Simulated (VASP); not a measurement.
# NaWO3 (Pm-3m) in VASP: further runs

NaWO3 is run at these levels: r2SCAN; tasks: relaxation of the atoms.

Program: VASP 6.6.1. These are calculated values, not measurements. Logs are shortened: lines on timing, memory, paths and dates and some standing lists are left out, and cuts for length are marked.

## 1. The cell of the first run

Symmetry: Pm-3m, No. 221, cubic system. Conventional cell: a = 3.877 Å, b = 3.877 Å, c = 3.877 Å, α = 90.00°, β = 90.00°, γ = 90.00°. Within 3.6 Å of Na (site symmetry m-3m) lie 12 O at 2.74 Å and 8 W at 3.36 Å. Within 2.6 Å of W (site symmetry m-3m) lie 6 O at 1.94 Å. O (site symmetry 4/mmm) has 2 W at 1.94 Å within 2.6 Å.

## 2. Relaxation of the atoms, r2SCAN

POSCAR

```
NaWO3
1.0
    3.8768042600      0.0000000000      0.0000000000
    0.0000000000      3.8768042600      0.0000000000
    0.0000000000      0.0000000000      3.8768042600
Na W O
1 1 3
Direct
    0.0000000000      0.0000000000      0.0000000000
    0.5000000000      0.5000000000      0.5000000000
    0.5000000000      0.5000000000      0.0000000000
    0.0000000000      0.5000000000      0.5000000000
    0.5000000000      0.0000000000      0.5000000000
```

INCAR.step1

```
SYSTEM = NaWO3
PREC     = Accurate       ! precision mode
ENCUT    = 520            ! plane-wave cutoff, eV
ISMEAR   = -1             ! smearing method
SIGMA    = 0.1            ! smearing width, eV
LREAL    = .False.        ! projectors in reciprocal space
LASPH    = .True.         ! aspherical terms in the spheres
NELM     = 60             ! most SCF steps
GGA      = PE             ! functional
ALGO     = Normal         ! electronic algorithm
EDIFF    = 1E-4           ! SCF threshold, eV
LWAVE    = .True.         ! write WAVECAR
LCHARG   = .False.        ! write CHGCAR
```

INCAR.step2

```
SYSTEM = NaWO3
PREC     = Accurate       ! precision mode
ENCUT    = 520            ! plane-wave cutoff, eV
EDIFF    = 1E-7           ! SCF threshold, eV
ISMEAR   = -1             ! smearing method
SIGMA    = 0.1            ! smearing width, eV
LREAL    = .False.        ! projectors in reciprocal space
LASPH    = .True.         ! aspherical terms in the spheres
NELM     = 60             ! most SCF steps
ALGO     = Normal         ! electronic algorithm
ISIF     = 2              ! what is computed and relaxed
LWAVE    = .False.        ! write WAVECAR
LCHARG   = .False.        ! write CHGCAR
METAGGA  = R2SCAN         ! meta-GGA
LMIXTAU  = .True.       
IBRION   = 2              ! ionic algorithm
NSW      = 50             ! ionic steps
EDIFFG   = -0.01          ! ionic threshold
ISTART   = 1
```

KPOINTS

```
Automatic mesh
0
Gamma
  9 9 9
  0 0 0
```

Potentials or basis: VASP PAW PBE potentials, release 64 (Na_pv, W_sv, O).

Command:

```sh
$ cat potpaw_PBE.64/Na_pv/POTCAR potpaw_PBE.64/W_sv/POTCAR potpaw_PBE.64/O/POTCAR > POTCAR
$ cp INCAR.step1 INCAR
$ mpirun -np 1 vasp_std > vasp.out
$ cp INCAR.step2 INCAR
$ mpirun -np 1 vasp_std > vasp.out
```

OUTCAR:

```text
SYSTEM = NaWO3
   PREC = Accurate
   ENCUT = 520
   EDIFF = 1E-7
   ISMEAR = -1
   LREAL = .False.
   LASPH = .True.
   NELM = 60
   ISIF = 2
   METAGGA = R2SCAN
   IBRION = 2
   NSW = 50
   EDIFFG = -0.01
   ISTART = 1

 ion  position               nearest neighbor table
   1  0.000  0.000  0.000-
   2  0.500  0.500  0.500-   3 1.94   4 1.94   5 1.94   3 1.94   5 1.94   4 1.94
   3  0.500  0.500  0.000-   2 1.94   2 1.94
   4  0.000  0.500  0.500-   2 1.94   2 1.94
   5  0.500  0.000  0.500-   2 1.94   2 1.94

  LATTYP: Found a simple cubic cell.
 ALAT       =     3.8768042600

  Lattice vectors:

 A1 = (   3.8768042600,   0.0000000000,   0.0000000000)
 A2 = (   0.0000000000,   3.8768042600,   0.0000000000)
 A3 = (   0.0000000000,   0.0000000000,   3.8768042600)

Analysis of symmetry for initial positions (statically):
=====================================================================
 Subroutine PRICEL returns:
 Original cell was already a primitive cell.

 Routine SETGRP: Setting up the symmetry group for a
 simple cubic supercell.

 Subroutine GETGRP returns: Found 48 space group operations
 (whereof 48 operations were pure point group operations)
 out of a pool of 48 trial point group operations.

The static configuration has the point symmetry O_h .

Analysis of symmetry for dynamics (positions and initial velocities):
=====================================================================
 Subroutine PRICEL returns:
 Original cell was already a primitive cell.

 Routine SETGRP: Setting up the symmetry group for a
 simple cubic supercell.

 Subroutine GETGRP returns: Found 48 space group operations
 (whereof 48 operations were pure point group operations)
 out of a pool of 48 trial point group operations.

The dynamic configuration has the point symmetry O_h .

 Subroutine INISYM returns: Found 48 space group operations
 (whereof 48 operations are pure point group operations),
 and found     1 'primitive' translations

----------------------------------------------------------------------------------------

                                     Primitive cell

  volume of cell :      58.2669

  direct lattice vectors                    reciprocal lattice vectors
     3.876804260  0.000000000  0.000000000     0.257944413  0.000000000  0.000000000
     0.000000000  3.876804260  0.000000000     0.000000000  0.257944413  0.000000000
     0.000000000  0.000000000  3.876804260     0.000000000  0.000000000  0.257944413

  length of vectors
     3.876804260  3.876804260  3.876804260     0.257944413  0.257944413  0.257944413

  position of ions in fractional coordinates (direct lattice)
     0.000000000  0.000000000  0.000000000
     0.500000000  0.500000000  0.500000000
     0.500000000  0.500000000  0.000000000
     0.000000000  0.500000000  0.500000000
     0.500000000  0.000000000  0.500000000

  ion indices of the primitive-cell ions
   primitive index   ion index
                 1           1
                 2           2
                 3           3
                 4           4
                 5           5

----------------------------------------------------------------------------------------

 KPOINTS: Automatic mesh

Automatic generation of k-mesh.
 Grid dimensions read from file:
 generate k-points for:    9    9    9

 Generating k-lattice:

  Cartesian coordinates                     Fractional coordinates (reciprocal lattice)
     0.028660490  0.000000000  0.000000000     0.111111111  0.000000000  0.000000000
     0.000000000  0.028660490  0.000000000     0.000000000  0.111111111  0.000000000
     0.000000000  0.000000000  0.028660490     0.000000000  0.000000000  0.111111111

  Length of vectors
     0.028660490  0.028660490  0.028660490

  Shift w.r.t. Gamma in fractional coordinates (k-lattice)
     0.000000000  0.000000000  0.000000000

 Subroutine IBZKPT returns following result:
 ===========================================

 Found     35 irreducible k-points:

 Following reciprocal coordinates:
            Coordinates               Weight
  0.000000  0.000000  0.000000      1.000000
  0.111111  0.000000  0.000000      6.000000
  0.222222  0.000000  0.000000      6.000000
  0.333333  0.000000  0.000000      6.000000
  0.444444  0.000000  0.000000      6.000000
  0.111111  0.111111  0.000000     12.000000
[... 16 lines left out ...]
  0.333333  0.333333  0.111111     24.000000
  0.444444  0.333333  0.111111     48.000000
 [... further k-points ...]
   k-points           NKPTS =     35   k-points in BZ     NKDIM =     35   number of bands    NBANDS=     23
   number of dos      NEDOS =    301   number of ions     NIONS =      5
   total plane-waves  NPLWV =  27000
   dimension x,y,z NGX =    30 NGY =   30 NGZ =   30
   dimension x,y,z NGXF=    60 NGYF=   60 NGZF=   60
   ions per type =               1   1   3
   NGX,Y,Z   is equivalent  to a cutoff of  12.86, 12.86, 12.86 a.u.
   NGXF,Y,Z  is equivalent  to a cutoff of  25.73, 25.73, 25.73 a.u.
 SYSTEM =  NaWO3
   PREC   = accura    normal or accurate (medium, high low for compatibility)
   ISTART =      1    job   : 0-new  1-cont  2-samecut
   ICHARG =      0    charge: 1-file 2-atom 10-const
   ISPIN  =      1    spin polarized calculation?
   LNONCOLLINEAR =      F non collinear calculations
   LSORBIT =      F    spin-orbit coupling
   LASPH  =      T    aspherical Exc in radial PAW
   ENCUT  =  520.0 eV  38.22 Ry    6.18 a.u.   7.21  7.21  7.21*2*pi/ulx,y,z
   NELM   =     60;   NELMIN=  2; NELMDL=  0     # of ELM steps
   EDIFF  = 0.1E-06   stopping-criterion for ELM
   LREAL  =      F    real-space projection
   EDIFFG = -.1E-01   stopping-criterion for IOM
   NSW    =     50    number of steps for IOM
   IBRION =      2    ionic relax: 0-MD 1-quasi-New 2-CG
   NFREE  =      1    steps in history (QN), initial steepest desc. (CG)
   ISIF   =      2    stress and relaxation
   ISYM   =      2    0-nonsym 1-usesym 2-fastsym
   POTIM  = 0.5000    time-step for ionic-motion
   TEBEG  =    0.0;   TEEND  =   0.0 temperature during run
   PSTRESS=    0.0 pullay stress
   NELECT =      39.0000    total number of electrons
   NUPDOWN=      -1.0000    fix difference up-down
   EMIN   =  10.00;   EMAX   =-10.00  energy-range for DOS
   EFERMI =   0.00;   METHOD = LEGACY
   ISMEAR =    -1;   SIGMA  =   0.10  broadening in eV -4-tet -1-fermi 0-gaus
   EFERMI_NEDOS =   21; number of points for ismear=-14 and -15
   IALGO  =     38    algorithm
   IMIX   =      4    mixing-type and parameters
     AMIX     =   0.40;   BMIX     =  1.00
     AMIX_MAG =   1.60;   BMIX_MAG =  1.00
  volume/ion in A,a.u.               =      11.65        78.64
  Fermi-wavevector in a.u.,A,eV,Ry     =   1.432042  2.706167 27.902079  2.050745
  Thomas-Fermi vector in A             =   2.551713
   LORBIT       =      0    0 simple, 1 ext, 2 COOP (PROOUT), +10 PAW based schemes
   METAGGA = R2SCAN    functional components
   LHFCALC =     F    Hartree Fock is set to
   AEXX    =    0.0000 exact exchange contribution
   IVDW    =     0    specifies the selected vdW correction
   LEPSILON=     F    determine dielectric tensor
   LRPA    =     F    only Hartree local field effects (RPA)
 conjugate gradient relaxation of ions
 non-spin polarized calculation
  energy-cutoff  :      520.00
  volume of cell :       58.27
 maximum number of plane-waves:      1584
 NGX is ok and might be reduce to    30
   NGX = 15   NGY = 15   NGZ = 15

 number of electron      39.0000041 magnetization

 Free energy of the ion-electron system (eV)
  ---------------------------------------------------
  ext. energy  EPLUGINS =         0.00000000
  ---------------------------------------------------
  free energy    TOTEN  =       -84.23199497 eV

  energy without entropy =      -84.18135798  energy(sigma->0) =      -84.20667648

 E-fermi :   6.0864     XC(G=0): -11.5470

 val. band max:        6.0484392730   @ k =   0.4444   0.2222   0.0000
 cond. band min:       6.0998959797   @ k =   0.2222   0.2222   0.0000
 fundamental gap:      0.0514567067
 Fermi energy:         6.0863585158

 k-point     1 :       0.0000    0.0000    0.0000
  band No.  band energies     occupation
      1     -72.3773      2.00000
      2     -35.9456      2.00000
      3     -35.9456      2.00000
      4     -35.9456      2.00000
      5     -19.7073      2.00000
      6     -19.7073      2.00000
[... 15 lines left out ...]
     22       4.5607      2.00000
     23       8.7295      0.00000

 k-point     2 :       0.1111    0.0000    0.0000
  band No.  band energies     occupation
      1     -72.3773      2.00000
      2     -35.9553      2.00000
      3     -35.9452      2.00000
      4     -35.9452      2.00000
      5     -19.7116      2.00000
      6     -19.7071      2.00000
[... 15 lines left out ...]
     22       5.0265      1.99995
     23       8.9583      0.00000

 k-point     3 :       0.2222    0.0000    0.0000
  band No.  band energies     occupation
      1     -72.3771      2.00000
      2     -35.9796      2.00000
      3     -35.9442      2.00000
      4     -35.9442      2.00000
      5     -19.7226      2.00000
      6     -19.7067      2.00000
[... 15 lines left out ...]
     22       6.0015      1.40074
     23       9.5412      0.00000

 k-point     4 :       0.3333    0.0000    0.0000
  band No.  band energies     occupation
      1     -72.3769      2.00000
      2     -36.0071      2.00000
      3     -35.9431      2.00000
      4     -35.9431      2.00000
      5     -19.7348      2.00000
      6     -19.7062      2.00000
[... 15 lines left out ...]
     22       6.9830      0.00026
     23       9.3146      0.00000

 k-point     5 :       0.4444    0.0000    0.0000
  band No.  band energies     occupation
      1     -72.3768      2.00000
      2     -36.0249      2.00000
      3     -35.9424      2.00000
      4     -35.9424      2.00000
      5     -19.7426      2.00000
      6     -19.7059      2.00000
[... 434 lines left out ...]
 k-point    22 :       0.4444    0.2222    0.1111
  band No.  band energies     occupation
      1     -72.3764      2.00000
      2     -36.0230      2.00000
      3     -35.9759      2.00000
      4     -35.9507      2.00000
      5     -19.7337      2.00000
      6     -19.7138      2.00000
[... 15 lines left out ...]
     22       8.0282      0.00000
     23      10.9275      0.00000

 k-point    23 :       0.3333    0.3333    0.1111
  band No.  band energies     occupation
      1     -72.3763      2.00000
      2     -36.0042      2.00000
      3     -36.0040      2.00000
      4     -35.9503      2.00000
      5     -19.7257      2.00000
      6     -19.7208      2.00000
[... 15 lines left out ...]
     22       8.0537      0.00000
     23      11.1196      0.00000

 k-point    24 :       0.4444    0.3333    0.1111
  band No.  band energies     occupation
      1     -72.3762      2.00000
      2     -36.0219      2.00000
      3     -36.0033      2.00000
      4     -35.9496      2.00000
      5     -19.7284      2.00000
      6     -19.7204      2.00000
[... 15 lines left out ...]
     22       8.5166      0.00000
     23      11.2367      0.00000

 [... further k-points ...]
[... 5 lines left out ...]
  --------------------------------------------------------------------------------------
  -------------------------------------------------------------------------------------
  Total        0.6721666      0.6721666      0.6721666     -0.0000000      0.0000000     -0.0000000
  in kB       18.4827198     18.4827198     18.4827198     -0.0000000      0.0000000     -0.0000000
  external PRESSURE =      18.4827198 kB  Pullay stress =       0.0000000 kB

 VOLUME and BASIS-vectors are now :
 -----------------------------------------------------------------------------
  energy-cutoff  :      520.00
  volume of cell :       58.27
      direct lattice vectors                 reciprocal lattice vectors
     3.876804260  0.000000000  0.000000000     0.257944413  0.000000000  0.000000000
     0.000000000  3.876804260  0.000000000     0.000000000  0.257944413  0.000000000
     0.000000000  0.000000000  3.876804260     0.000000000  0.000000000  0.257944413

 POSITION                                       TOTAL-FORCE (eV/Angst)
 -----------------------------------------------------------------------------------
      0.00000      0.00000      0.00000         0.000000      0.000000      0.000000
      1.93840      1.93840      1.93840         0.000000      0.000000      0.000000
      1.93840      1.93840      0.00000         0.000000      0.000000      0.000000
      0.00000      1.93840      1.93840         0.000000      0.000000      0.000000
      1.93840      0.00000      1.93840         0.000000      0.000000      0.000000
 -----------------------------------------------------------------------------------
    total drift:                                0.000000      0.000000     -0.000000

  FREE ENERGIE OF THE ION-ELECTRON SYSTEM (eV)
  ---------------------------------------------------
  free  energy   TOTEN  =       -84.2319949710 eV

  energy  without entropy=      -84.1813579794  energy(sigma->0) =      -84.20667648

 reached required accuracy - stopping structural energy minimisation
```

It took 2.9 min on 1 thread of Intel Xeon 8481C, shared host; peak memory 0.2 GiB.

Results:

- Free energy: -84.2320 eV
- Pressure after relaxing: 1.8 GPa
- Band gap on the k mesh: zero (an odd number of electrons rules out a gap without spin polarisation)

Final structure:
```
Na W O
1.0
     3.87680    0.00000    0.00000
     0.00000    3.87680    0.00000
     0.00000    0.00000    3.87680
Na W O
1 1 3
Direct
  0.00000 0.00000 0.00000
  0.50000 0.50000 0.50000
  0.50000 0.50000 0.00000
  0.00000 0.50000 0.50000
  0.50000 0.00000 0.50000
```

Caveat: the relaxation stopped at its first step, so nothing moved; the PAW data sets were made with another functional, which shifts forces and pressure a little; spin-orbit coupling is left out, which moves the levels of the heavy elements; an odd number of electrons without spin polarisation forces a metal; a magnetic or distorted state may lie lower.

## 3. Relaxation of the atoms, r2SCAN

This run uses another cell than the first one, of 12.12 Å³/atom.

POSCAR: that of step 2 with these lines changed.

```diff
@@ -2,5 +2,5 @@
 1.0
-    3.8768042600      0.0000000000      0.0000000000
-    0.0000000000      3.8768042600      0.0000000000
-    0.0000000000      0.0000000000      3.8768042600
+    3.9278206900      0.0000000000      0.0000000000
+    0.0000000000      3.9278206900      0.0000000000
+    0.0000000000      0.0000000000      3.9278206900
 Na W O
```

INCAR.step1

```
SYSTEM = NaWO3
ALGO     = Normal         ! electronic algorithm
EDIFF    = 1E-4           ! SCF threshold, eV
ENCUT    = 520            ! plane-wave cutoff, eV
GGA      = PE             ! functional
ISMEAR   = -1             ! smearing method
LASPH    = .True.         ! aspherical terms in the spheres
LCHARG   = .False.        ! write CHGCAR
LREAL    = .False.        ! projectors in reciprocal space
LWAVE    = .True.         ! write WAVECAR
NELM     = 80             ! most SCF steps
PREC     = Accurate       ! precision mode
SIGMA    = 0.1            ! smearing width, eV
```

INCAR.step2

```
SYSTEM = NaWO3
ALGO     = Normal         ! electronic algorithm
EDIFF    = 1E-6           ! SCF threshold, eV
EDIFFG   = -0.01          ! ionic threshold
ENCUT    = 520            ! plane-wave cutoff, eV
IBRION   = 2              ! ionic algorithm
ISIF     = 2              ! what is computed and relaxed
ISMEAR   = -1             ! smearing method
ISTART   = 1            
LASPH    = .True.         ! aspherical terms in the spheres
LCHARG   = .False.        ! write CHGCAR
LMIXTAU  = .True.       
LREAL    = .False.        ! projectors in reciprocal space
LWAVE    = .False.        ! write WAVECAR
METAGGA  = R2SCAN         ! meta-GGA
NELM     = 80             ! most SCF steps
NSW      = 50             ! ionic steps
PREC     = Accurate       ! precision mode
SIGMA    = 0.1            ! smearing width, eV
```

KPOINTS

```
k-points
0
Gamma
  9 9 9
  0 0 0
```

Potentials or basis: VASP PAW PBE potentials, release 64 (Na_pv, W_sv, O).

Command:

```sh
$ cat potpaw_PBE.64/Na_pv/POTCAR potpaw_PBE.64/W_sv/POTCAR potpaw_PBE.64/O/POTCAR > POTCAR
$ cp INCAR.step1 INCAR
$ mpirun -np 1 vasp_std > vasp.out
$ cp INCAR.step2 INCAR
$ mpirun -np 1 vasp_std > vasp.out
```

Wall time 4 min (1 thread of Oxide Virtual Turin-like, shared host); peak memory 0.17 GiB.

It converged, with:

| Quantity | Value |
| --- | --- |
| Free energy | -84.1965 eV |
| Pressure after relaxing | -6.8 GPa |
| Band gap on the k mesh | zero (an odd number of electrons rules out a gap without spin polarisation) |

Final structure:
```
Na W O
1.0
     3.92782    0.00000    0.00000
     0.00000    3.92782    0.00000
     0.00000    0.00000    3.92782
Na W O
1 1 3
Direct
  0.00000 0.00000 0.00000
  0.50000 0.50000 0.50000
  0.50000 0.50000 0.00000
  0.00000 0.50000 0.50000
  0.50000 0.00000 0.50000
```

Levels at points of the mesh, in eV from the Fermi level:
```csv
k point,band 16,band 17,band 18,band 19,band 20,band 21,band 22,band 23
"(0.00, 0.00, 0.00)",-4.27,-4.02,-4.02,-4.02,-1.44,-1.44,-1.44,2.62
```

Caveat: the relaxation stopped at its first step, so nothing moved; the PAW data sets were made with another functional, which shifts forces and pressure a little; spin-orbit coupling is left out, which moves the levels of the heavy elements; an odd number of electrons without spin polarisation forces a metal; a magnetic or distorted state may lie lower.

The gap in the log of VASP goes by the Fermi energy; the results here count the filled bands.